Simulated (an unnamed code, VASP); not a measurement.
# HgBr2: VASP beside the unnamed code, part 2 of 2

One calculation is typed for both programs; each brings its own data sets and cutoff. How far apart do they land? The structure shown is the end of the VASP relaxation below.

VASP 6.6.1 and the unnamed code.

So far: Starting point; VASP: relaxation, r2SCAN.

### Step 3. The unnamed code: single point, r2SCAN

Level of this step: the unnamed code beside VASP: Kohn-Sham DFT, plane waves, r2SCAN (unnamed code).

The unnamed code runs on its default PAW (the set named soft_2) files.

The same cell, functional, mesh and smearing now go to the unnamed code, which takes its cutoff from its data sets.

Input file input.yaml:

```yaml
crystal:
  lattice:
    - [7.18384229, 0.0, 0.0]
    - [-3.59192114, 6.22138992, 0.0]
    - [0.0, 0.0, 18.16864891]
  atoms:
    - { symbol: Br, position: [0.00019145, 0.66646975, 0.58558563] }
    - { symbol: Br, position: [0.6662783, 0.99980855, 0.58558563] }
    - { symbol: Br, position: [0.33353025, 0.3337217, 0.58558563] }
    - { symbol: Br, position: [0.99953019, 0.33271693, 0.4144303] }
    - { symbol: Br, position: [0.66728307, 0.66681326, 0.4144303] }
    - { symbol: Br, position: [0.33318674, 0.00046981, 0.4144303] }
    - { symbol: Hg, position: [0.66666667, 0.33333333, 0.49959104] }
    - { symbol: Hg, position: [0.33333333, 0.66666667, 0.49995125] }
    - { symbol: Hg, position: [0.0, 0.0, 0.50030602] }
hamiltonian:
  xc: r2scan
  pseudopotentials: { kind: paw }
kpoints:
  mp_grid: { grid: [6, 6, 1] }
scf:
  occupations: { method: gaussian, width: 0.05 }
  n_extra_bands: 6
efield:
  axis: 3
  dipole_correction: true
  ramp_width: 0.04
output:
  forces: true
  eigenvalues: true
```

Command:

```console
> dft run input.yaml --threads 4 --pin off --max-ram 9216MiB --backend cpu --events-out ev --progress --plain --runs-dir out
```

Numbers of over 12 decimals in the logs are rounded to 6 here.

The log of the run:

```text
scf.n_extra_bands = 6 over 51 filled bands (N_el = 102.0): the run solves 57 bands
Engine: dft, aarch64-unknown-linux-gnu
Pseudopotentials: kind: paw
Pseudopotential: Br, paw, valence charge 7, recommended cutoff 500 eV (meta_gga), Br.paw
Pseudopotential: Hg, paw, valence charge 20, recommended cutoff 500 eV (meta_gga), Hg.paw
Functional definition: r2SCAN
  parameter k0 = 0.174
  parameter k1 = 0.065
  parameter a1 = 4.9479
  exchange = r2scan_x(k0 = k0, k1 = k1, a1 = a1)
  correlation = r2scan_c
Crystal: 9 atoms, lattice volume = 812.020 Å³
Basis set: ecut = 500 eV, 20521 PW (Γ), exchange–correlation on 216×216×540 points (64 copies of the dense FFT grid, shifted against one another)
Bands: 57, of which v1, the nominal top of the filled ones, is band 51 counted from 1 (50 counted from 0)
Symmetry: 3 space group operations
Space group: P3 (ITA 143), of the structure as read, at distance tolerance 9.3e-5 Å
k-points: 8 of 36 (time reversal used)
Non-local potential: Br, projectors of the file, l = 0: 2, l = 1: 2, l = 2: 2
Non-local potential: Hg, projectors of the file, l = 0: 3, l = 1: 2, l = 2: 2, l = 3: 1
PAW form: soft (Blöchl's): semilocal exchange-correlation on the pseudo side does not see the compensation charge
PAW frozen core: Br, regenerated for the run's functional (the file was generated under x = pbe(κ = 0.804, μ = 0.219515), c = pbe(β = 0.066725))
PAW frozen core: Hg, regenerated for the run's functional (the file was generated under x = pbe(κ = 0.804, μ = 0.219515), c = pbe(β = 0.066725))
PAW one-centre angular grid: Br, 302 points (default); XC on 160 Gauss nodes
PAW one-centre angular grid: Hg, 590 points (default); XC on 160 Gauss nodes
Initial density: superposition of atomic densities (neutral atoms: chi_scale 0, normalization atom), corrected by the library's trained network
Initial wavefunctions: pseudopotential atomic-orbital guess
Functional: x = r2scan, c = r2scan; τ floored in thin density (d = 2e-4 eV/Å³)
SCF iter   1: F=—  HF=-58245.237184 eV  |F-HF|=—  |Δ(HF+E_count)|=         —  Δρ=3.34e-3  dr2=9.12e-2  dr2_τ=1.20e-1  ethr=1.77e-3  p=-0.001 e·Å  D=-2.77e-4 V/Å  ΔV_dip=0.01 eV  dr2_dipole=2.23e-7  V_vac-E_F(+/−)=6.21/6.21 eV  ⟨swp⟩=13.6  Hψ=2361  notcnv=0
efield: sawtooth ramp at fractional position 0.9800 (placed from the atoms, in the widest stretch of the axis that holds none; the zero of the levels goes with the place), width 0.0400; the density the first Hamiltonian is built on has a dipole p = -0.001 e·Å; the dipole correction subtracts the counter field D = -2.77e-4 V/Å, which shifts the + side's vacuum level by +0.01 eV against the − side's; the planar-averaged density in the ramp window peaks in size at 1.1e-5 e/Å³
preconditioner: auto → Resta (q_TF=auto, 1.931 Å⁻¹)  ε∞=2.4  [insulator: Δε(μ)=2.486 eV  Ē_g=9.838 eV  σ=0.050 eV  W_gap=1.00  n_scr=94 (ndim 8)  ℏωp=11.5 eV  f_vac=0.651  D(μ)=0.00/eV (n_scr^D=0)  ε∞_Penn≈2.4  vacuum switching on, ρ_ref=7.0e-3 e/Å³]
SCF iter   2: F=—  HF=-58245.249733 eV  |F-HF|=—  |Δ(HF+E_count)|=   1.25e-2  Δρ=1.46e-3  dr2=8.82e-3  dr2_τ=2.38e-3  ethr=8.94e-5  p=-0.002 e·Å  D=-3.42e-4 V/Å  ΔV_dip=0.01 eV  dr2_dipole=1.11e-7  V_vac-E_F(+/−)=6.20/6.20 eV  ⟨swp⟩=2.0  Hψ=892  notcnv=0  defer=12
SCF iter   3: F=—  HF=-58245.253316 eV  |F-HF|=—  |Δ(HF+E_count)|=   3.58e-3  Δρ=4.84e-4  dr2=1.43e-3  dr2_τ=1.31e-4  ethr=8.65e-6  p=-0.001 e·Å  D=-2.54e-4 V/Å  ΔV_dip=0.00 eV  dr2_dipole=2.29e-7  V_vac-E_F(+/−)=6.17/6.17 eV  ⟨swp⟩=2.8  Hψ=861  notcnv=0  defer=12
SCF iter   4: F=—  HF=-58245.253688 eV  |F-HF|=—  |Δ(HF+E_count)|=   3.72e-4  Δρ=8.59e-5  dr2=4.87e-5  dr2_τ=1.46e-5  ethr=1.40e-6  p=-0.002 e·Å  D=-3.60e-4 V/Å  ΔV_dip=0.01 eV  dr2_dipole=2.80e-7  V_vac-E_F(+/−)=6.17/6.16 eV  ⟨swp⟩=2.0  Hψ=592  notcnv=0  defer=12
SCF iter   5: F=—  HF=-58245.254045 eV  |F-HF|=—  |Δ(HF+E_count)|=   3.57e-4  Δρ=2.74e-5  dr2=3.97e-6  dr2_τ=3.71e-7  ethr=4.78e-8  p=-0.001 e·Å  D=-2.65e-4 V/Å  ΔV_dip=0.00 eV  dr2_dipole=1.24e-7  V_vac-E_F(+/−)=6.16/6.16 eV  ⟨swp⟩=2.0  Hψ=756  notcnv=0  defer=12
SCF iter   6: F=—  HF=-58245.254057 eV  |F-HF|=—  |Δ(HF+E_count)|=   1.14e-5  Δρ=9.38e-6  dr2=3.49e-6  dr2_τ=1.15e-7  ethr=3.89e-9  p=-0.002 e·Å  D=-4.02e-4 V/Å  ΔV_dip=0.01 eV  dr2_dipole=8.68e-7  V_vac-E_F(+/−)=6.16/6.16 eV  ⟨swp⟩=2.1  Hψ=820  notcnv=0  defer=12
SCF iter   7: F=-58245.254056 eV  HF=-58245.254056 eV  |F-HF|=1.44e-7  |Δ(HF+E_count)|=   3.12e-7  Δρ=2.61e-6  dr2=8.62e-8  dr2_τ=1.11e-8  ethr=9.80e-11  p=-0.001 e·Å  D=-2.98e-4 V/Å  ΔV_dip=0.01 eV  dr2_dipole=2.76e-9  V_vac-E_F(+/−)=6.16/6.16 eV  ⟨swp⟩=12.5  Hψ=2289  notcnv=0
SCF 1 converged in 7 iterations: F = -58245.254056 eV  dr2 = 8.62e-8
  greatest PAW one-centre occupation: 1.001 electrons in one spin orbital (limit 2), on the Hg atom at site 6 (counted from 0), in its partial waves of l = 1
SCF converged after 7 iterations
Free energy (F): -58245.254056 eV
Harris-Foulkes:  -58245.254056 eV  (|F-HF|=1.44e-7)
Internal energy: -58245.254056 eV  (E = F + TS)
E sigma→0 (E₀):  -58245.254056 eV
Fermi energy:    -2.335820 eV
Dipole field:    D = -0.000333 V/Å  (p = -0.001493 e·Å, saw-weighted, corrected)
Work function:   Φ+ = 6.1624 eV   Φ− = 6.1563 eV
Levels:          The Fermi level and band energies are counted from a zero that moves with the ramp; work functions are not
--- Per-component energies (eV) ---
  E_band       = -2573.917339
  E_kinetic    = 2603.061452
  E_local      = -50532.078223  (includes V_loc(G=0)·N_el)
  E_nonlocal   = 650.715070
  E_hartree    = 23798.721278
  E_xc         = -2118.575805
  E_vxc        = -1541.407137  (∫ρ·V_xc dr)
  E_paw        = -43538.298515  (= ΣΔE_a)
  E_vpaw       = -1445.554591  (= ΣTr[D̂ρ^β])
  E_aug_tail   = 0.001144  (compensation charges beyond the density's cutoff)
  E_vtau       = 93.916879  (kinetic-family band-sum trace: ∫τ·v_τ [+ j·A + Jᵃ·Aᵃ] dr)
  E_efield     = 0.000000  (sawtooth field / dipole correction)
  E_vefield    = -0.000021  (∫n·V_field dr)
  E_ewald      = 10892.595488
  E_core_change = -1.395945  (= ΣΔE_core)
  E_smearing   = -0.000000  (= −TS)
  E_closure    = -0.000000  (closes the sum)
  Σ components = -58245.254056   (vs F -58245.254056, Δ=0.00e0)
--- Forces (eV/Å), atoms counted from 1 ---
  atom   1  Br    -0.00357622    -0.00085211    -0.04628340
  atom   2  Br     0.00105016     0.00352315    -0.04628340
  atom   3  Br     0.00252606    -0.00267104    -0.04628340
  atom   4  Br     0.00807978     0.00909531     0.03975104
  atom   5  Br    -0.01191665     0.00244964     0.03975104
  atom   6  Br     0.00383688    -0.01154495     0.03975104
  atom   7  Hg    -0.00000000     0.00000000     0.01417193
  atom   8  Hg     0.00000000    -0.00000000    -0.00053423
  atom   9  Hg     0.00000000    -0.00000000     0.00580558
  max |Σ_I F_I| component: 1.54e-4 eV/Å
--- Band table (eV; the first three rows and the last of 8) ---
  k-point 0: bands = [... 47 lower, -3.9091, -3.9091, -3.5673, -3.5673, -1.1050, -0.3163, -0.3117, 2.1161, ... 2 higher]
  k-point 1: bands = [... 47 lower, -3.8230, -3.8076, -3.7619, -3.6010, -0.9049, -0.3990, -0.3505, 2.4377, ... 2 higher]
  k-point 2: bands = [... 47 lower, -3.7882, -3.7863, -3.7814, -3.7290, -0.6377, -0.5681, -0.3838, 3.1516, ... 2 higher]
  k-point 7: bands = [... 47 lower, -3.9245, -3.6487, -3.6484, -3.6474, -0.5836, -0.5771, -0.5756, 2.9871, ... 2 higher]
```

Wall time 26 s (4 threads of Arm Neoverse V1, shared host); peak memory 2.7 GiB; 97 s of CPU time.

### Step 4. Side by side

Known differences besides the potentials themselves: VASP keeps PBE cores, the unnamed code makes them for the functional; the data sets hold 102 valence electrons in the unnamed code (default PAW (the set named soft_2) files) and 78 in VASP; the cutoff is 500 eV in the unnamed code and 300 eV in VASP (PREC = Normal). Total energies have different zeros and are not compared.

The two programs side by side:

```tsv
quantity	unnamed code	VASP	difference
gap on the k mesh (eV)	2.462	2.441	+0.021
```

At this near-relaxed geometry the largest component of a force difference is 39 meV/Å. A gap on the mesh is an upper bound, since the band edges may lie between its points; neither run holds spin-orbit coupling, which can move the band edges of a compound of Hg. VASP's last cycles still show a density residual of 3e-03, so its state may not be settled.

### Step 5. Other set-ups

Further runs change the set-up of one program: the unnamed code's method, potentials or start, or VASP's data sets, cutoff or form of LDA. The table gives the unnamed code less VASP for each quantity, since a change that brings one quantity closer may part another.

```tsv
run	r.m.s. force difference (meV/Å)	gap on the k mesh (eV)
as above	19	0.021
cores kept as stored	20	0.017
The unnamed code's larger PAW set (cutoff 1000 eV)	18	0.025
norm-conserving potentials (cutoff 980 eV)	18	0.013
```

Wall times of the further runs, in the table's order: the unnamed code 27 s, the unnamed code 2.1 min and the unnamed code 75 s, on 4 threads of Arm Neoverse V1, shared host.

### Step 6. VASP: band structure, r2SCAN

The same path points are solved in both programs, so levels can be compared one by one.

Input file INCAR:

```
SYSTEM = HgBr2
PREC = Normal
ENCUT = 300
EDIFF = 1E-06
NELM = 120
ISMEAR = 0
SIGMA = 0.05
LREAL = .FALSE.
ALGO = Normal
METAGGA = R2SCAN
LASPH = .TRUE.
NBANDS = 61
LORBIT = 11
LWAVE = .FALSE.
LCHARG = .TRUE.
IDIPOL = 3
LDIPOL = .TRUE.
DIPOL = 0.5 0.5 0.5
LVHAR = .TRUE.
LVACPOTAV = .TRUE.
LELF = .TRUE.
NEDOS = 1500
```

Input file POSCAR:

```
HgBr2
1.0
    7.1838422870      0.0000000000      0.0000000000
   -3.5919211430      6.2213899170      0.0000000000
    0.0000000000      0.0000000000     18.1686489108
Br Hg
6 3
Direct
    0.0001914513      0.6664697492      0.5855856277
    0.6662782989      0.9998085487      0.5855856277
    0.3335302508      0.3337217011      0.5855856277
    0.9995301938      0.3327169289      0.4144303031
    0.6672830711      0.6668132638      0.4144303031
    0.3331867362      0.0004698062      0.4144303031
    0.6666666670      0.3333333330      0.4995910440
    0.3333333330      0.6666666670      0.4999512481
    0.0000000000      0.0000000000      0.5003060185
```

Input file KPOINTS:

```
Automatic mesh
0
Gamma
6 6 1
0 0 0
```

Input file KPOINTS_OPT:

```
Line mode
14
Line-mode
Reciprocal
  0.00000000   0.00000000   0.00000000 GAMMA
  0.50000000   0.00000000   0.00000000 M

  0.50000000   0.00000000   0.00000000 M
  0.33333333   0.33333333   0.00000000 K

  0.33333333   0.33333333   0.00000000 K
  0.00000000   0.00000000   0.00000000 GAMMA
```

Potentials, in the order of the species: Br and Hg (PBE family, release 64).

Command:

```console
> mpirun -np 4 vasp_std
```

The log of the run:

```text
[banner, memory and clock lines left out]
running    4 mpi-ranks, on    1 nodes
[...]
[... a notice as in an earlier step ...]

 LDA part: xc-table for (None), standard interpolation
|                                                                             |
|           W    W    AA    RRRRR   N    N  II  N    N   GGGG   !!!           |
|           W    W   A  A   R    R  NN   N  II  NN   N  G    G  !!!           |
|           W    W  A    A  R    R  N N  N  II  N N  N  G       !!!           |
|           W WW W  AAAAAA  RRRRR   N  N N  II  N  N N  G  GGG   !            |
|           WW  WW  A    A  R   R   N   NN  II  N   NN  G    G                |
|           W    W  A    A  R    R  N    N  II  N    N   GGGG   !!!           |
|                                                                             |
|     The number of bands has been changed from the values supplied in        |
|     The orbitals not found in the WAVECAR file will be initialized with     |
|     random numbers, which is usually adequate. For correlated               |
[...]
|     workfunction values.                                                    |
|                                                                             |

   1 F= -.23212709E+03 E0= -.23212709E+03  d E =-.727893E-11
 Start KPOINTS_OPT (optional k-point list driver)
k-point batch [1-8\42]
       N       E                     dE             ncg
DAV:   1    -0.178480789167E+04   -0.35540E+04     1056
DAV:   2    -0.574848235726E+04   -0.39637E+04     1328
DAV:   3    -0.621117846322E+04   -0.46270E+03     1216
DAV:   4    -0.621933220861E+04   -0.81537E+01     1256
DAV:   5    -0.621940940694E+04   -0.77198E-01     1224
DAV:   6    -0.621941067937E+04   -0.12724E-02     1248
DAV:   7    -0.621941070832E+04   -0.28946E-04     1224
DAV:   8    -0.621941070903E+04   -0.71041E-06     1008
[...]
k-point batch [41-42\42]
       N       E                     dE             ncg
DAV:   1     0.153205006191E+04   -0.87649E+03      272
DAV:   2     0.605503516994E+03   -0.92655E+03      344
DAV:   3     0.500651255806E+03   -0.10485E+03      304
DAV:   4     0.498943174033E+03   -0.17081E+01      336
DAV:   5     0.498926885351E+03   -0.16289E-01      288
DAV:   6     0.498926624541E+03   -0.26081E-03      320
DAV:   7     0.498926618687E+03   -0.58533E-05      296
DAV:   8     0.498926618544E+03   -0.14283E-06      256
```

OUTCAR, selected parts (step 6):

```text
  Total       -2.0188403     -2.0188403     -0.4771762      0.0000003      0.0000000      0.0000000
  in kB       -3.9833247     -3.9833247     -0.9415048      0.0000007      0.0000000      0.0000000
  external PRESSURE =      -2.9693847 kB  Pullay stress =       0.0000000 kB

 POSITION                                       TOTAL-FORCE (eV/Angst)
 -----------------------------------------------------------------------------------
     -2.39253      4.14637     10.63930        -0.003795     -0.001203     -0.006982
      1.19520      6.22020     10.63930         0.000855      0.003888     -0.006982
      1.19733      2.07621     10.63930         0.002939     -0.002685     -0.006982
      5.98537      2.06996      7.52964         0.008571      0.009227      0.000387
      2.39852      4.14851      7.52964        -0.012276      0.002809      0.000387
      2.39187      0.00292      7.52964         0.003706     -0.012036      0.000387
      3.59192      2.07380      9.07689        -0.000000     -0.000000      0.014005
     -0.00000      4.14759      9.08344        -0.000000     -0.000000     -0.001069
      0.00000      0.00000      9.08988        -0.000000     -0.000000      0.006849
 -----------------------------------------------------------------------------------
    total drift:                               -0.000008      0.000015     -0.000068

  FREE ENERGIE OF THE ION-ELECTRON SYSTEM (eV)
  ---------------------------------------------------
  free  energy   TOTEN  =      -232.1270918607 eV

  energy  without entropy=     -232.1270918607  energy(sigma->0) =     -232.12709186

[... 1 part as in an earlier step ...]

[... 2 further parts left out ...]
[key lines of the parts left out:]
E-fermi :  -4.8784
```

Within 0.02 Å the cell has space group P-3m1; at a tight tolerance a small distortion makes it P3.

### Step 7. The unnamed code: band structure, r2SCAN

The same cell, functional, mesh and smearing now go to the unnamed code, which takes its cutoff from its data sets.

Input file input.yaml:

```yaml
crystal:
  lattice:
    - [7.183842287, 0.0, 0.0]
    - [-3.591921143, 6.221389917, 0.0]
    - [0.0, 0.0, 18.1686489108]
  atoms:
    - { symbol: Br, position: [0.0001914513, 0.6664697492, 0.5855856277] }
    - { symbol: Br, position: [0.6662782989, 0.9998085487, 0.5855856277] }
    - { symbol: Br, position: [0.3335302508, 0.3337217011, 0.5855856277] }
    - { symbol: Br, position: [0.9995301938, 0.3327169289, 0.4144303031] }
    - { symbol: Br, position: [0.6672830711, 0.6668132638, 0.4144303031] }
    - { symbol: Br, position: [0.3331867362, 0.0004698062, 0.4144303031] }
    - { symbol: Hg, position: [0.666666667, 0.333333333, 0.499591044] }
    - { symbol: Hg, position: [0.333333333, 0.666666667, 0.4999512481] }
    - { symbol: Hg, position: [0.0, 0.0, 0.5003060185] }
hamiltonian:
  xc: r2scan
  pseudopotentials: { kind: paw }
kpoints:
  mp_grid: { grid: [6, 6, 1] }
  band_path:
    path:
      - [0.0, 0.0, 0.0]
      - [0.03846, 0.0, 0.0]
      - [0.07692, 0.0, 0.0]
      - [0.15385, 0.0, 0.0]
      - [0.19231, 0.0, 0.0]
      - [0.26923, 0.0, 0.0]
      - [0.30769, 0.0, 0.0]
      - [0.34615, 0.0, 0.0]
      - [0.42308, 0.0, 0.0]
      - [0.46154, 0.0, 0.0]
      - [0.5, 0.0, 0.0]
      - [0.48718, 0.02564, 0.0]
      - [0.47436, 0.05128, 0.0]
      - [0.44872, 0.10256, 0.0]
      - [0.4359, 0.12821, 0.0]
      - [0.41026, 0.17949, 0.0]
      - [0.39744, 0.20513, 0.0]
      - [0.37179, 0.25641, 0.0]
      - [0.35897, 0.28205, 0.0]
      - [0.34615, 0.30769, 0.0]
      - [0.33333, 0.33333, 0.0]
      - [0.30769, 0.30769, 0.0]
      - [0.25641, 0.25641, 0.0]
      - [0.23077, 0.23077, 0.0]
      - [0.20513, 0.20513, 0.0]
      - [0.15385, 0.15385, 0.0]
      - [0.12821, 0.12821, 0.0]
      - [0.07692, 0.07692, 0.0]
      - [0.05128, 0.05128, 0.0]
      - [0.0, 0.0, 0.0]
    npoints: 1
scf:
  occupations: { method: gaussian, width: 0.05 }
  n_extra_bands: 10
efield:
  axis: 3
  dipole_correction: true
  ramp_width: 0.04
output:
  forces: true
  eigenvalues: true
```

Command:

```console
> dft run input.yaml --threads 4 --pin off --max-ram 9216MiB --backend cpu --events-out ev --progress --plain --runs-dir out
```

The log of the run:

```text
[...]
Crystal: 9 atoms, lattice volume = 812.020 Å³
Basis set: ecut = 500 eV, 20521 PW (Γ), exchange–correlation on 216×216×540 points (64 copies of the dense FFT grid, shifted against one another)
Bands: 61, of which v1, the nominal top of the filled ones, is band 51 counted from 1 (50 counted from 0)
Symmetry: 3 space group operations
[...]
k-point 1: bands = [... 47 lower, -3.8229, -3.8075, -3.7618, -3.6009, -0.9049, -0.3989, -0.3505, 2.4378, ... 6 higher]
  k-point 2: bands = [... 47 lower, -3.7882, -3.7862, -3.7814, -3.7289, -0.6377, -0.5680, -0.3837, 3.1517, ... 6 higher]
  k-point 7: bands = [... 47 lower, -3.9244, -3.6486, -3.6484, -3.6473, -0.5835, -0.5770, -0.5755, 2.9872, ... 6 higher]
[key lines of the parts left out:]
SCF converged after 7 iterations
Free energy (F): -58245.254056 eV
Fermi energy:    -2.335765 eV
Dipole field:    D = -0.000345 V/Å  (p = -0.001547 e·Å, saw-weighted, corrected)
Work function:   Φ+ = 6.1624 eV   Φ− = 6.1562 eV
```

The job ended after 63 s (4 threads; peak memory 3.2 GiB).

### Step 8. Side by side

Compared:

```tsv
quantity	unnamed code	VASP	difference
gap over the path points (eV)	2.462	2.441	+0.021
```

Levels at points of the path, from each program's valence-band top (eV; 4 filled, then empty):

```tsv
k (reciprocal lattice)	unnamed code	VASP
0.000 0.000 0.000	-0.34 -0.34 0.00 0.00 2.46 3.25 3.26	-0.34 -0.34 0.00 0.00 2.44 3.23 3.23
0.038 0.000 0.000	-0.32 -0.32 -0.01 0.00 2.48 3.25 3.25	-0.32 -0.32 -0.01 0.00 2.45 3.23 3.23
0.077 0.000 0.000	-0.30 -0.29 -0.05 -0.01 2.51 3.24 3.24	-0.30 -0.29 -0.05 -0.01 2.49 3.21 3.22
0.154 0.000 0.000	-0.26 -0.25 -0.17 -0.03 2.64 3.18 3.22	-0.26 -0.24 -0.17 -0.03 2.62 3.16 3.20
0.192 0.000 0.000	-0.25 -0.24 -0.23 -0.05 2.72 3.14 3.21	-0.25 -0.24 -0.23 -0.05 2.70 3.12 3.19
0.269 0.000 0.000	-0.30 -0.23 -0.21 -0.10 2.88 3.03 3.19	-0.29 -0.23 -0.21 -0.10 2.86 3.01 3.17
0.308 0.000 0.000	-0.25 -0.22 -0.21 -0.14 2.96 2.97 3.19	-0.25 -0.22 -0.21 -0.14 2.93 2.95 3.17
0.346 0.000 0.000	-0.22 -0.22 -0.20 -0.17 2.91 3.02 3.18	-0.22 -0.22 -0.20 -0.17 2.89 3.00 3.16
0.423 0.000 0.000	-0.26 -0.26 -0.22 -0.11 2.82 3.11 3.17	-0.26 -0.26 -0.22 -0.11 2.80 3.09 3.15
0.462 0.000 0.000	-0.30 -0.28 -0.22 -0.09 2.79 3.14 3.17	-0.30 -0.28 -0.22 -0.09 2.77 3.12 3.15
```

At this near-relaxed geometry the largest component of a force difference is 39 meV/Å. Among the levels compared at these points, filled levels agree within 2 meV and empty ones within 22 meV.

### Step 9. Other set-ups

Further runs change the set-up of one program: the unnamed code's method, potentials or start, or VASP's data sets, cutoff or form of LDA. The table gives the unnamed code less VASP for each quantity, since a change that brings one quantity closer may part another.

```tsv
run	r.m.s. force difference (meV/Å)	gap over the path points (eV)
as above	19	0.021
cores kept as stored	20	0.017
norm-conserving potentials (cutoff 980 eV)	18	0.013
```

Wall times of the further runs, in the table's order: the unnamed code 64 s and the unnamed code 3.2 min, on 4 threads of Arm Neoverse V1, shared host.

### Step 10. What came out

| Quantity | Value |
| --- | --- |
| r.m.s. force difference (single point, r2SCAN) | 19 meV/Å |
| r.m.s. force difference (band structure, r2SCAN) | 19 meV/Å |

**Reading.** The r.m.s. force difference is 19 meV/Å (band structure, r2SCAN), beyond the 12 meV/Å picked in this series as the mark of a large difference. Single point, r2SCAN, norm-conserving potentials (cutoff 980 eV): the difference in gap on the k mesh goes from 0.021 to 0.013 eV. Band structure, r2SCAN, norm-conserving potentials (cutoff 980 eV): the difference in gap over the path points goes from 0.021 to 0.013 eV. 1 further run of this series is not shown here. How closely two codes agree says nothing of how well the functional describes the real material.

[Lines on the potential files, build, host, timing and source positions are cut from VASP's logs without a mark.]

[Logs are printed without paths, hosts, clocks, repeated set-up lines and the standing remarks that a program may print on its own settings, such as how far it seeks lower states.]

[Hosts, paths, dates, database ids (printed as entryN), source tags and the programs' standing remarks are cut or masked in the printed files.]
